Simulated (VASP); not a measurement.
# ScCo (Pm-3m) in VASP: further runs

The runs below take ScCo through single point, with r2SCAN.

Everything below comes from runs of VASP 6.6.1. Logs are shortened: lines on timing, memory, paths and dates and some standing lists are left out, and cuts for length are marked.

## Step 1: The cell of the first run

It takes space group Pm-3m (No. 221, cubic). The conventional cell has a = 3.081 Å, b = 3.081 Å, c = 3.081 Å, α = 90.00°, β = 90.00°, γ = 90.00°. Within 3.5 Å of Sc (site symmetry m-3m) lie 8 Co at 2.67 Å and 6 Sc at 3.08 Å. Co (site symmetry m-3m) has 8 Sc at 2.67 Å and 6 Co at 3.08 Å within 3.5 Å.

## Step 2: Single point, r2SCAN (14.62 Å³/atom)

The input, POSCAR:

```
ScCo
1.0
    3.0807983119      0.0000000000      0.0000000000
    0.0000000000      3.0807983119      0.0000000000
    0.0000000000      0.0000000000      3.0807983119
Sc Co
1 1
Direct
    0.5000000000      0.5000000000      0.5000000000
    0.0000000000      0.0000000000      0.0000000000
```

The input, INCAR.step1:

```
SYSTEM = ScCo
ALGO     = Normal         ! electronic algorithm
EDIFF    = 1E-5           ! SCF threshold, eV
ENCUT    = 660            ! plane-wave cutoff, eV
GGA      = PE             ! functional
GGA_COMPAT= .FALSE.      
ISMEAR   = -1             ! smearing method
LASPH    = .TRUE.         ! aspherical terms in the spheres
LCHARG   = .FALSE.        ! write CHGCAR
LREAL    = .FALSE.        ! projectors in reciprocal space
LWAVE    = .TRUE.         ! write WAVECAR
NBANDS   = 17             ! bands
NELM     = 120            ! most SCF steps
PREC     = Accurate       ! precision mode
SIGMA    = 0.05           ! smearing width, eV
```

The input, INCAR.step2:

```
SYSTEM = ScCo
ALGO     = Normal         ! electronic algorithm
EDIFF    = 1E-6           ! SCF threshold, eV
ENCUT    = 660            ! plane-wave cutoff, eV
GGA_COMPAT= .FALSE.      
ISIF     = 2              ! what is computed and relaxed
ISMEAR   = -1             ! smearing method
ISTART   = 1            
LASPH    = .TRUE.         ! aspherical terms in the spheres
LCHARG   = .FALSE.        ! write CHGCAR
LMIXTAU  = .TRUE.       
LREAL    = .FALSE.        ! projectors in reciprocal space
LWAVE    = .FALSE.        ! write WAVECAR
METAGGA  = R2SCAN         ! meta-GGA
NBANDS   = 17             ! bands
NELM     = 120            ! most SCF steps
PREC     = Accurate       ! precision mode
SIGMA    = 0.05           ! smearing width, eV
```

The input, KPOINTS:

```
k-points
0
G
  9 9 9
  0 0 0
```

Potentials or basis: VASP PAW PBE potentials, release 64 (Sc_sv, Co).

Run with:

```console
> cat potpaw_PBE.64/Sc_sv/POTCAR potpaw_PBE.64/Co/POTCAR > POTCAR
> cp INCAR.step1 INCAR
> mpirun -np 1 vasp_std > vasp.out
> cp INCAR.step2 INCAR
> mpirun -np 1 vasp_std > vasp.out
```

OUTCAR:

```text
SYSTEM = ScCo
   EDIFF = 1E-6
   ENCUT = 660
   ISIF = 2
   ISMEAR = -1
   ISTART = 1
   LASPH = .TRUE.
   LREAL = .FALSE.
   METAGGA = R2SCAN
   NELM = 120
   PREC = Accurate

 ion  position               nearest neighbor table
   1  0.500  0.500  0.500-   2 2.67   2 2.67   2 2.67   2 2.67   2 2.67   2 2.67   2 2.67   2 2.67

   2  0.000  0.000  0.000-   1 2.67   1 2.67   1 2.67   1 2.67   1 2.67   1 2.67   1 2.67   1 2.67

  LATTYP: Found a simple cubic cell.
 ALAT       =     3.0807983119

  Lattice vectors:

 A1 = (   3.0807983119,   0.0000000000,   0.0000000000)
 A2 = (   0.0000000000,   3.0807983119,   0.0000000000)
 A3 = (   0.0000000000,   0.0000000000,   3.0807983119)

Analysis of symmetry for initial positions (statically):
=====================================================================
 Subroutine PRICEL returns:
 Original cell was already a primitive cell.

 Routine SETGRP: Setting up the symmetry group for a
 simple cubic supercell.

 Subroutine GETGRP returns: Found 48 space group operations
 (whereof 48 operations were pure point group operations)
 out of a pool of 48 trial point group operations.

The static configuration has the point symmetry O_h .

Analysis of symmetry for dynamics (positions and initial velocities):
=====================================================================
 Subroutine PRICEL returns:
 Original cell was already a primitive cell.

 Routine SETGRP: Setting up the symmetry group for a
 simple cubic supercell.

 Subroutine GETGRP returns: Found 48 space group operations
 (whereof 48 operations were pure point group operations)
 out of a pool of 48 trial point group operations.

The dynamic configuration has the point symmetry O_h .

 Subroutine INISYM returns: Found 48 space group operations
 (whereof 48 operations are pure point group operations),
 and found     1 'primitive' translations

----------------------------------------------------------------------------------------

                                     Primitive cell

  volume of cell :      29.2408

  direct lattice vectors                    reciprocal lattice vectors
     3.080798312  0.000000000  0.000000000     0.324591193  0.000000000  0.000000000
     0.000000000  3.080798312  0.000000000     0.000000000  0.324591193  0.000000000
     0.000000000  0.000000000  3.080798312     0.000000000  0.000000000  0.324591193

  length of vectors
     3.080798312  3.080798312  3.080798312     0.324591193  0.324591193  0.324591193

  position of ions in fractional coordinates (direct lattice)
     0.500000000  0.500000000  0.500000000
     0.000000000  0.000000000  0.000000000

  ion indices of the primitive-cell ions
   primitive index   ion index
                 1           1
                 2           2

----------------------------------------------------------------------------------------

 KPOINTS: k-points

Automatic generation of k-mesh.
 Grid dimensions read from file:
 generate k-points for:    9    9    9

 Generating k-lattice:

  Cartesian coordinates                     Fractional coordinates (reciprocal lattice)
     0.036065688  0.000000000  0.000000000     0.111111111  0.000000000  0.000000000
     0.000000000  0.036065688  0.000000000     0.000000000  0.111111111  0.000000000
     0.000000000  0.000000000  0.036065688     0.000000000  0.000000000  0.111111111

  Length of vectors
     0.036065688  0.036065688  0.036065688

  Shift w.r.t. Gamma in fractional coordinates (k-lattice)
     0.000000000  0.000000000  0.000000000

 Subroutine IBZKPT returns following result:
 ===========================================

 Found     35 irreducible k-points:

 Following reciprocal coordinates:
            Coordinates               Weight
  0.000000  0.000000  0.000000      1.000000
  0.111111  0.000000  0.000000      6.000000
  0.222222  0.000000  0.000000      6.000000
  0.333333  0.000000  0.000000      6.000000
  0.444444  0.000000  0.000000      6.000000
  0.111111  0.111111  0.000000     12.000000
[... 16 lines left out ...]
  0.333333  0.333333  0.111111     24.000000
  0.444444  0.333333  0.111111     48.000000
 [... further k-points ...]
   k-points           NKPTS =     35   k-points in BZ     NKDIM =     35   number of bands    NBANDS=     17
   number of dos      NEDOS =    301   number of ions     NIONS =      2
   total plane-waves  NPLWV =  21952
   dimension x,y,z NGX =    28 NGY =   28 NGZ =   28
   dimension x,y,z NGXF=    56 NGYF=   56 NGZF=   56
   ions per type =               1   1
   NGX,Y,Z   is equivalent  to a cutoff of  15.11, 15.11, 15.11 a.u.
   NGXF,Y,Z  is equivalent  to a cutoff of  30.22, 30.22, 30.22 a.u.
 SYSTEM =  ScCo
   PREC   = accura    normal or accurate (medium, high low for compatibility)
   ISTART =      1    job   : 0-new  1-cont  2-samecut
   ICHARG =      0    charge: 1-file 2-atom 10-const
   ISPIN  =      1    spin polarized calculation?
   LNONCOLLINEAR =      F non collinear calculations
   LSORBIT =      F    spin-orbit coupling
   LASPH  =      T    aspherical Exc in radial PAW
   ENCUT  =  660.0 eV  48.51 Ry    6.96 a.u.   6.45  6.45  6.45*2*pi/ulx,y,z
   NELM   =    120;   NELMIN=  2; NELMDL=  0     # of ELM steps
   EDIFF  = 0.1E-05   stopping-criterion for ELM
   LREAL  =      F    real-space projection
[... 7 lines left out ...]
   TEBEG  =    0.0;   TEEND  =   0.0 temperature during run
   PSTRESS=    0.0 pullay stress
   NELECT =      20.0000    total number of electrons
   NUPDOWN=      -1.0000    fix difference up-down
   EMIN   =  10.00;   EMAX   =-10.00  energy-range for DOS
   EFERMI =   0.00;   METHOD = LEGACY
   ISMEAR =    -1;   SIGMA  =   0.05  broadening in eV -4-tet -1-fermi 0-gaus
   EFERMI_NEDOS =   21; number of points for ismear=-14 and -15
   IALGO  =     38    algorithm
   IMIX   =      4    mixing-type and parameters
     AMIX     =   0.40;   BMIX     =  1.00
     AMIX_MAG =   1.60;   BMIX_MAG =  1.00
  volume/ion in A,a.u.               =      14.62        98.66
  Fermi-wavevector in a.u.,A,eV,Ry     =   1.442408  2.725757 28.307490  2.080542
  Thomas-Fermi vector in A             =   2.560932
   LORBIT       =      0    0 simple, 1 ext, 2 COOP (PROOUT), +10 PAW based schemes
   METAGGA = R2SCAN    functional components
   LHFCALC =     F    Hartree Fock is set to
[... 20 lines left out ...]

 E-fermi :   7.1413     XC(G=0): -12.9420

 val. band max:        7.1243473629   @ k =   0.4444   0.4444   0.4444
 cond. band min:       7.1991722857   @ k =   0.4444   0.4444   0.3333
 fundamental gap:      0.0748249229
 Fermi energy:         7.1413483619

 k-point     1 :       0.0000    0.0000    0.0000
  band No.  band energies     occupation
      1     -43.7556      2.00000
      2     -21.2652      2.00000
      3     -21.2652      2.00000
      4     -21.2652      2.00000
      5      -0.0441      2.00000
      6       4.0924      2.00000
[... 9 lines left out ...]
     16      16.4193      0.00000
     17      16.4193      0.00000

 k-point     2 :       0.1111    0.0000    0.0000
  band No.  band energies     occupation
      1     -43.7502      2.00000
      2     -21.3167      2.00000
      3     -21.2613      2.00000
      4     -21.2613      2.00000
      5       0.2039      2.00000
      6       4.1938      2.00000
[... 9 lines left out ...]
     16      15.5030      0.00000
     17      17.0789      0.00000

 k-point     3 :       0.2222    0.0000    0.0000
  band No.  band energies     occupation
      1     -43.7366      2.00000
      2     -21.4453      2.00000
      3     -21.2515      2.00000
      4     -21.2515      2.00000
      5       0.9132      2.00000
      6       4.4266      2.00000
[... 9 lines left out ...]
     16      13.9806      0.00000
     17      18.5965      0.00000

 k-point     4 :       0.3333    0.0000    0.0000
  band No.  band energies     occupation
      1     -43.7211      2.00000
      2     -21.5885      2.00000
      3     -21.2403      2.00000
      4     -21.2403      2.00000
      5       1.9792      2.00000
      6       4.5786      2.00000
[... 9 lines left out ...]
     16      13.1976      0.00000
     17      20.4944      0.00000

 k-point     5 :       0.4444    0.0000    0.0000
  band No.  band energies     occupation
      1     -43.7110      2.00000
      2     -21.6803      2.00000
      3     -21.2330      2.00000
      4     -21.2330      2.00000
      5       3.1704      2.00000
      6       4.3126      2.00000
[... 9 lines left out ...]
     16      13.1533      0.00000
     17      21.1157      0.00000

 k-point     6 :       0.1111    0.1111    0.0000
  band No.  band energies     occupation
      1     -43.7449      2.00000
      2     -21.3170      2.00000
      3     -21.3074      2.00000
      4     -21.2573      2.00000
      5       0.4446      2.00000
      6       4.2804      2.00000
[... 9 lines left out ...]
     16      15.7719      0.00000
     17      16.4303      0.00000

 k-point     7 :       0.2222    0.1111    0.0000
  band No.  band energies     occupation
      1     -43.7315      2.00000
      2     -21.4397      2.00000
      3     -21.3005      2.00000
      4     -21.2472      2.00000
      5       1.1304      2.00000
      6       4.4955      2.00000
[... 9 lines left out ...]
     16      14.3483      0.00000
     17      17.5171      0.00000

 k-point     8 :       0.3333    0.1111    0.0000
  band No.  band energies     occupation
      1     -43.7162      2.00000
      2     -21.5810      2.00000
      3     -21.2877      2.00000
      4     -21.2357      2.00000
      5       2.1511      2.00000
      6       4.6356      2.00000
[... 9 lines left out ...]
     16      13.3537      0.00000
     17      18.9484      0.00000
[... 203 lines left out ...]
      1     -43.7013      2.00000
      2     -21.6634      2.00000
      3     -21.2755      2.00000
      4     -21.2735      2.00000
      5       3.3771      2.00000
      6       4.4527      2.00000
[... 9 lines left out ...]
     16      13.1980      0.00000
     17      19.8630      0.00000

 k-point    20 :       0.2222    0.2222    0.1111
  band No.  band energies     occupation
      1     -43.7134      2.00000
      2     -21.4288      2.00000
      3     -21.4086      2.00000
      4     -21.2841      2.00000
      5       1.9444      2.00000
      6       4.7120      2.00000
[... 9 lines left out ...]
     16      15.0535      0.00000
     17      16.6623      0.00000

 k-point    21 :       0.3333    0.2222    0.1111
  band No.  band energies     occupation
      1     -43.6987      2.00000
      2     -21.5555      2.00000
      3     -21.4011      2.00000
      4     -21.2708      2.00000
      5       2.7842      2.00000
      6       4.7114      2.00000
[... 9 lines left out ...]
     16      13.9851      0.00000
     17      17.3916      0.00000

 k-point    22 :       0.4444    0.2222    0.1111
  band No.  band energies     occupation
      1     -43.6890      2.00000
      2     -21.6425      2.00000
      3     -21.3903      2.00000
      4     -21.2621      2.00000
      5       3.5780      2.00000
      6       4.4580      2.00000
[... 9 lines left out ...]
     16      13.2624      0.00000
     17      18.3951      0.00000

 k-point    23 :       0.3333    0.3333    0.1111
  band No.  band energies     occupation
      1     -43.6843      2.00000
      2     -21.5412      2.00000
      3     -21.5261      2.00000
      4     -21.2570      2.00000
      5       3.2981      2.00000
      6       4.4964      2.00000
[... 9 lines left out ...]
     16      13.7713      0.00000
     17      16.7865      0.00000

 k-point    24 :       0.4444    0.3333    0.1111
  band No.  band energies     occupation
      1     -43.6749      2.00000
      2     -21.6186      2.00000
      3     -21.5196      2.00000
      4     -21.2479      2.00000
      5       3.6151      2.00000
      6       4.2960      2.00000
[... 9 lines left out ...]
     16      13.1535      0.00000
     17      17.1983      0.00000

 [... further k-points ...]

------------------------ aborting loop because EDIFF is reached ----------------------------------------

  FORCE on cell =-STRESS in cart. coord.  units (eV):
  Direction    XX          YY          ZZ          XY          YZ          ZX
  --------------------------------------------------------------------------------------
  -------------------------------------------------------------------------------------
  Total        0.5816837      0.5816837      0.5816837      0.0000000     -0.0000000     -0.0000000
  in kB       31.8718792     31.8718792     31.8718792      0.0000000     -0.0000000     -0.0000000
  external PRESSURE =      31.8718792 kB  Pullay stress =       0.0000000 kB

 VOLUME and BASIS-vectors are now :
 -----------------------------------------------------------------------------
  energy-cutoff  :      660.00
  volume of cell :       29.24
      direct lattice vectors                 reciprocal lattice vectors
     3.080798312  0.000000000  0.000000000     0.324591193  0.000000000  0.000000000
     0.000000000  3.080798312  0.000000000     0.000000000  0.324591193  0.000000000
     0.000000000  0.000000000  3.080798312     0.000000000  0.000000000  0.324591193

 POSITION                                       TOTAL-FORCE (eV/Angst)
 -----------------------------------------------------------------------------------
      1.54040      1.54040      1.54040         0.000000      0.000000      0.000000
      0.00000      0.00000      0.00000         0.000000      0.000000      0.000000
 -----------------------------------------------------------------------------------
    total drift:                               -0.000000      0.000000      0.000000

  FREE ENERGIE OF THE ION-ELECTRON SYSTEM (eV)
  ---------------------------------------------------
  free  energy   TOTEN  =       -25.0969154918 eV

  energy  without entropy=      -25.0908067670  energy(sigma->0) =      -25.09386113
```

It took 86 s on 1 thread of Intel Xeon 8481C, shared host; peak memory 0.18 GiB.

Results:

```yaml
Free_energy: -25.0969 eV
Pressure: 3.2 GPa
Band_gap_on_the_k_mesh: zero (bands 10 and 11 overlap by 0.09 eV)
```

Caveat: the cell stands under pressure; the PAW data sets were made with another functional, which shifts forces and pressure a little; the run has no spin polarisation. Spin polarisation is off, so any magnetic state and its effect on volume and gap are missing.

## Step 3: Single point, r2SCAN (16.49 Å³/atom)

This run uses another cell than the first one, of 16.49 Å³/atom.

The input, POSCAR:

```
ScCo
1.0
    3.2066823265      0.0000000000      0.0000000000
    0.0000000000      3.2066823265      0.0000000000
    0.0000000000      0.0000000000      3.2066823265
Sc Co
1 1
Direct
    0.5000000000      0.5000000000      0.5000000000
    0.0000000000      0.0000000000      0.0000000000
```

The input, INCAR.step1:

```
ALGO = Normal
EDIFF = 1E-5
ENCUT = 660
GGA = PE
GGA_COMPAT = False
ISMEAR = -1
LASPH = True
LCHARG = False
LREAL = False
LWAVE = True
NBANDS = 17
NELM = 120
PREC = Accurate
SIGMA = 0.05
```

The input, INCAR.step2:

```
ALGO = Normal
EDIFF = 1E-6
ENCUT = 660
GGA_COMPAT = False
ISIF = 2
ISMEAR = -1
ISTART = 1
LASPH = True
LCHARG = False
LMIXTAU = True
LREAL = False
LWAVE = False
METAGGA = R2SCAN
NBANDS = 17
NELM = 120
PREC = Accurate
SIGMA = 0.05
```

The input, KPOINTS:

```
k-points
0
Gamma
  9 9 9
```

Potentials or basis: VASP PAW PBE potentials, release 64 (Sc_sv, Co).

Run with:

```console
> cat potpaw_PBE.64/Sc_sv/POTCAR potpaw_PBE.64/Co/POTCAR > POTCAR
> cp INCAR.step1 INCAR
> mpirun -np 1 vasp_std > vasp.out
> cp INCAR.step2 INCAR
> mpirun -np 1 vasp_std > vasp.out
```

Run time: 93 s. Hardware: 1 thread of Intel Xeon 8481C, shared host; peak memory 0.19 GiB.

It converged, with:

| Property | Result |
| --- | --- |
| Free energy | -24.9968 eV |
| Pressure | -10.3 GPa |

Levels at points of the mesh, in eV from the Fermi level:
| k point | band 7 | band 8 | band 9 | band 10 | band 11 | band 12 | band 13 | band 14 |
| --- | --- | --- | --- | --- | --- | --- | --- | --- |
| (0.00, 0.00, 0.00) | -2.51 | -1.03 | -1.03 | -1.03 | 1.89 | 1.89 | 4.22 | 4.22 |

Caveat: the cell stands under tension; the PAW data sets were made with another functional, which shifts forces and pressure a little; the run has no spin polarisation.

## Step 4: Single point, r2SCAN (11.82 Å³/atom)

This run uses another cell than the first one, of 11.82 Å³/atom.

The input, POSCAR:

```
ScCo
1.0
    2.8700657577      0.0000000000      0.0000000000
    0.0000000000      2.8700657577      0.0000000000
    0.0000000000      0.0000000000      2.8700657577
Sc Co
1 1
Direct
    0.5000000000      0.5000000000      0.5000000000
    0.0000000000      0.0000000000      0.0000000000
```

The input, INCAR.step1:

```
  PREC = Accurate
  ENCUT = 660
  ISMEAR = -1
  SIGMA = 0.05
  LREAL = F
  LASPH = T
  NELM = 120
  NBANDS = 17
  GGA = PE
  ALGO = Normal
  EDIFF = 1E-5
  LWAVE = T
  LCHARG = F
  GGA_COMPAT = F
```

The input, INCAR.step2:

```
  PREC = Accurate
  ENCUT = 660
  EDIFF = 1E-6
  ISMEAR = -1
  SIGMA = 0.05
  LREAL = F
  LASPH = T
  NELM = 120
  ALGO = Normal
  ISIF = 2
  LWAVE = F
  LCHARG = F
  METAGGA = R2SCAN
  LMIXTAU = T
  NBANDS = 17
  ISTART = 1
  GGA_COMPAT = F
```

The input, KPOINTS:

```
regular mesh
0
Gamma
  9 9 9
```

Run with:

```console
> cat potpaw_PBE.64/Sc_sv/POTCAR potpaw_PBE.64/Co/POTCAR > POTCAR
> cp INCAR.step1 INCAR
> mpirun -np 1 vasp_std > vasp.out
> cp INCAR.step2 INCAR
> mpirun -np 1 vasp_std > vasp.out
```

Run time: 45 s. Hardware: 1 thread of Intel Xeon 8481C, shared host; peak memory 0.16 GiB.

It converged, with:

```
Free energy            : -24.3279 eV
Pressure               : 48.3 GPa
Band gap on the k mesh : zero (bands 10 and 11 overlap by 0.34 eV)
```

Levels at points of the mesh, in eV from the Fermi level:
```tsv
k point	band 6	band 7	band 8	band 9	band 10	band 11	band 12	band 13	band 14	band 15
(0.00, 0.00, 0.00)	-4.27	-4.27	-1.59	-1.59	-1.59	2.28	2.28	5.66	5.66	5.66
```

Caveat: the cell stands under pressure; the PAW data sets were made with another functional, which shifts forces and pressure a little; the run has no spin polarisation. Spin polarisation is off, so any magnetic state and its effect on volume and gap are missing.

## Step 5: Overview

```tsv
cell	gap on the mesh (eV)	pressure (GPa)
a = 3.081 Å, 2 atoms	none	3.2
a = 3.207 Å, 2 atoms	-	-10.3
a = 2.870 Å, 2 atoms	none	48.3
```

Alike in all rows: task single point; level r2SCAN; potentials or basis VASP PAW PBE potentials, release 64 (Sc_sv, Co); no spin polarisation; k mesh 9 × 9 × 9; cutoff (eV) 660; smearing fermi-dirac 0.05 eV.

Caveats: the PAW data sets were made with another functional, which shifts forces and pressure a little; the run has no spin polarisation; the cell stands under pressure (at least some runs); the cell stands under tension (at least some runs).

Absolute energies hang on the potentials; compare differences alone.

The gap in the log of VASP goes by the Fermi energy; the results here count the filled bands.